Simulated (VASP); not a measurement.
# SrCo2As2: structure and properties in VASP, part 2 of 8

Aim: relax SrCo2As2 with AM05, compute its properties on that cell and hold them against experiment. The start is a computed cell from the Materials Project.

VASP 6.6.1; AM05, spin-polarised from a ferromagnetic start; plane waves and PAW (Sr_sv, Co, As).

Still holding for the runs below: The magnetic state follows from one typed start and may not be the lowest.

So far, moment of the cell, from the last line of the log (μB): step 2 (full relaxation (AM05)) 0.950. The relaxed cell has a = 3.891, c = 11.515 Å (conventional setting).

## 3. Second relaxation

The basis stayed that of the start cell while the cell moved. A rerun from the cell reached resets it; the error of the finite cutoff stays.

File INCAR:

```
SYSTEM = SrCo2As2
PREC = Accurate
ENCUT = 400
EDIFF = 1E-06
NELM = 100
ISMEAR = 1
SIGMA = 0.2
LREAL = .FALSE.
ALGO = Normal
GGA = AM
NBANDS = 27
ISPIN = 2
MAGMOM = 0 2 2 0 0
LMAXMIX = 4
LORBIT = 11
LWAVE = .FALSE.
LCHARG = .FALSE.
KPAR = 4
IBRION = 2
NSW = 60
ISIF = 3
EDIFFG = -0.01
```

File POSCAR:

```
SrCo2As2
1.0
   -1.9452979352      1.9452979352      5.7573580033
    1.9452979352     -1.9452979352      5.7573580033
    1.9452979352      1.9452979352     -5.7573580033
Sr Co As
1 2 2
Direct
    0.0000000000      0.0000000000      0.0000000000
    0.7500000000      0.2500000000      0.5000000000
    0.2500000000      0.7500000000      0.5000000000
    0.3557672873      0.3557672873      0.0000000000
    0.6442327127      0.6442327127      0.0000000000
```

File KPOINTS:

```
Automatic mesh
0
Gamma
7 7 7
0 0 0
```

PAW data sets: Sr_sv, Co and As (PBE family, release 64).

Started as:

```
mpirun -np 4 vasp_std
```

The log of the run:

```text
[banner, memory and clock lines left out]
running    4 mpi-ranks, on    1 nodes
 distrk:  each k-point on    1 cores,    4 groups
 distr:  one band on    1 cores,    1 groups

 POSCAR found type information on POSCAR SrCoAs
 POSCAR found :  3 types and       5 ions
 [... a notice as in an earlier step ...]

 LDA part: xc-table for (Slater+PW92), standard interpolation
 POSCAR, INCAR and KPOINTS ok, starting setup
 FFT: planning ... GRIDC
 FFT: planning ... GRID_SOFT
 FFT: planning ... GRID
 WAVECAR not read
 entering main loop
       N       E                     dE             d eps       ncg     rms          rms(c)
DAV:   1     0.246232335689E+03    0.24623E+03   -0.14337E+04  4320   0.120E+03
DAV:   2    -0.126855210932E+02   -0.25892E+03   -0.24896E+03  4341   0.302E+02
DAV:   3    -0.313083623380E+02   -0.18623E+02   -0.18090E+02  5383   0.912E+01
DAV:   4    -0.320709797307E+02   -0.76262E+00   -0.75704E+00  7121   0.165E+01
DAV:   5    -0.320911874345E+02   -0.20208E-01   -0.20188E-01  5970   0.215E+00    0.295E+01
DAV:   6    -0.425522834410E+02   -0.10461E+02   -0.83174E+01  5507   0.117E+02    0.334E+01
DAV:   7    -0.291769234118E+02    0.13375E+02   -0.40416E+01  5388   0.947E+01    0.848E+00
DAV:   8    -0.297012228400E+02   -0.52430E+00   -0.50271E+00  5550   0.114E+01    0.748E+00
DAV:   9    -0.294905836126E+02    0.21064E+00   -0.69041E-01  6308   0.957E+00    0.288E+00
DAV:  10    -0.294875042967E+02    0.30793E-02   -0.56965E-02  6218   0.152E+00    0.163E+00
DAV:  11    -0.294963000703E+02   -0.87958E-02   -0.13954E-02  6255   0.110E+00    0.937E-01
DAV:  12    -0.295023687696E+02   -0.60687E-02   -0.97353E-03  6033   0.864E-01    0.518E-01
DAV:  13    -0.295050220640E+02   -0.26533E-02   -0.36359E-03  6231   0.611E-01    0.268E-01
DAV:  14    -0.295053120114E+02   -0.28995E-03   -0.18990E-03  6599   0.397E-01    0.167E-01
DAV:  15    -0.295053052079E+02    0.68035E-05   -0.10830E-03  5866   0.340E-01    0.105E-01
DAV:  16    -0.295053573296E+02   -0.52122E-04   -0.12035E-04  6036   0.126E-01    0.288E-02
DAV:  17    -0.295053585058E+02   -0.11761E-05   -0.94995E-06  5712   0.244E-02    0.942E-03
DAV:  18    -0.295053581389E+02    0.36688E-06   -0.76011E-07  2817   0.831E-03
   1 F= -.29505358E+02 E0= -.29506699E+02  d E =-.295054E+02  mag=     0.9496
 curvature:   0.00 expect dE= 0.000E+00 dE for cont linesearch  0.000E+00
 trial: gam= 0.00000 g(F)=  0.149E-05 g(S)=  0.435E-04 ort = 0.000E+00 (trialstep = 0.100E+01)
 search vector abs. value=  0.450E-04
 reached required accuracy - stopping structural energy minimisation
```

Wall time 51 s (4 MPI ranks of Intel Xeon 6975P-C (Granite Rapids), shared host); peak memory 1.5 GiB.

OUTCAR, selected parts (step 3):

```text
  LATTYP: Found a body centered tetragonal cell.
 ALAT       =     3.8905958704
 C/A-ratio  =     2.9596278797

The static configuration has the point symmetry D_4h.

 Found     40 irreducible k-points:

   ENCUT  =  400.0 eV  29.40 Ry    5.42 a.u.  10.41 10.41 10.41*2*pi/ulx,y,z

   NELECT =      38.0000    total number of electrons

 E-fermi :   6.6186

 spin component 1
 k-point     1 :       0.0000    0.0000    0.0000
  band No.  band energies     occupation
    ...
     15       5.1603      1.00000
     16       5.5816      1.00000
     17       5.7917      1.00000
     18       5.7917      1.00000
     19       6.0271      1.00012
     20       7.2437     -0.00005
     21       8.6662     -0.00000
     22       8.6662     -0.00000
     23       9.5197     -0.00000
     24      10.0144     -0.00000
    ...

 k-point     2 :       0.1429   -0.0000    0.0000
  band No.  band energies     occupation
    ...
     15       5.1971      1.00000
     16       5.4763      1.00000
     17       5.5380      1.00000
     18       5.5988      1.00000
     19       6.3495      1.03356
     20       6.9032     -0.03090
     21       8.3671     -0.00000
     22       8.5984     -0.00000
     23       9.5647     -0.00000
     24      10.5199     -0.00000
    ...

 k-point     3 :       0.2857    0.0000    0.0000
  band No.  band energies     occupation
    ...
     15       5.1703      1.00000
     16       5.1772      1.00000
     17       5.1997      1.00000
     18       5.4216      1.00000
     19       6.4808      0.95596
     20       6.8708     -0.03526
     21       7.9461     -0.00000
     22       8.6736     -0.00000
     23       9.4742     -0.00000
     24      10.4185     -0.00000
    ...

 k-point     4 :       0.4286   -0.0000    0.0000
  band No.  band energies     occupation
    ...
     14       4.7398      1.00000
     15       4.7763      1.00000
     16       4.8630      1.00000
     17       5.0799      1.00000
     18       5.3049      1.00000
     19       6.7882     -0.00138
     20       7.1231     -0.00105
     21       7.7118     -0.00000
     22       8.0749     -0.00000
     23       9.7158     -0.00000
    ...

  Total        0.0346243      0.0346243      0.0459696      0.0000000      0.0000000      0.0000000
  in kB        0.6365558      0.6365558      0.8451347      0.0000000      0.0000000      0.0000000
  external PRESSURE =       0.7060821 kB  Pullay stress =       0.0000000 kB

 POSITION                                       TOTAL-FORCE (eV/Angst)
 -----------------------------------------------------------------------------------
      0.00000      0.00000      0.00000        -0.000000     -0.000000     -0.000000
      0.00000      1.94530      2.87868        -0.000000     -0.000000     -0.000000
      1.94530      0.00000      2.87868        -0.000000     -0.000000     -0.000000
      0.00000      0.00000      4.09656         0.000000      0.000000     -0.003934
      0.00000      0.00000      7.41816        -0.000000     -0.000000      0.003934
 -----------------------------------------------------------------------------------
    total drift:                               -0.000000     -0.000000      0.000000

  FREE ENERGIE OF THE ION-ELECTRON SYSTEM (eV)
  ---------------------------------------------------
  free  energy   TOTEN  =       -29.5053581389 eV

  energy  without entropy=      -29.5093800379  energy(sigma->0) =      -29.50669877

 total charge
# of ion       s       p       d       tot
------------------------------------------
    1        2.009   5.738   0.262   8.008
    2        0.428   0.508   7.485   8.421
    3        0.428   0.508   7.485   8.421
    4        1.211   1.580   0.089   2.880
    5        1.211   1.580   0.089   2.880
--------------------------------------------------
tot          5.288   9.914  15.409  30.612

 magnetization (x)
# of ion       s       p       d       tot
------------------------------------------
    1        0.001   0.002   0.009   0.011
    2        0.007   0.001   0.444   0.452
    3        0.007   0.001   0.444   0.452
    4        0.001   0.001  -0.001   0.000
    5        0.001   0.001  -0.001   0.000
--------------------------------------------------
tot          0.017   0.005   0.894   0.916

[... 5 parts as in an earlier step ...]

[... 11 further parts left out ...]
```

CONTCAR:

```
SrCo2As2
   1.00000000000000
    -1.9452979351999999    1.9452979351999999    5.7573580033000002
     1.9452979351999999   -1.9452979351999999    5.7573580033000002
     1.9452979351999999    1.9452979351999999   -5.7573580033000002
  Sr              Co              As
     1     2     2
Direct
     0.0000000000000000    0.0000000000000000    0.0000000000000000
     0.7500000000000000    0.2500000000000000    0.5000000000000000
     0.2500000000000000    0.7500000000000000    0.5000000000000000
     0.3557672872999973    0.3557672872999973    0.0000000000000000
     0.6442327127000027    0.6442327127000027    0.0000000000000000
```

Little changed from the start: no atom moved by 0.005 Å and no cell edge by 0.1 %.

Numbers from this step:

| Item | Value |
| --- | --- |
| pressure | 0.07061 GPa |
| SCF cycles over all ionic steps | 18 |

It ends with a largest force of 0.004 eV/Å and a pressure of 0.07 GPa. The volume moved by under 0.01 %: the run met its threshold at the first step.

(Continued in part 3 of 8.)

[Lines on the potential files, build, host, timing and source positions are cut from VASP's logs without a mark.]

[Logs are printed without paths, hosts, clocks, repeated set-up lines and the standing remarks that a program may print on its own settings, such as how far it seeks lower states.]

[Hosts, paths, dates, database ids (printed as entryN), source tags and the programs' standing remarks are cut or masked in the printed files.]

[A measured line is paired with the nearest computed mode of its activity, which favours agreement.]

[In band tables of VASP the shares of atoms and orbitals are scaled to a sum of 1 inside the atoms' spheres.]
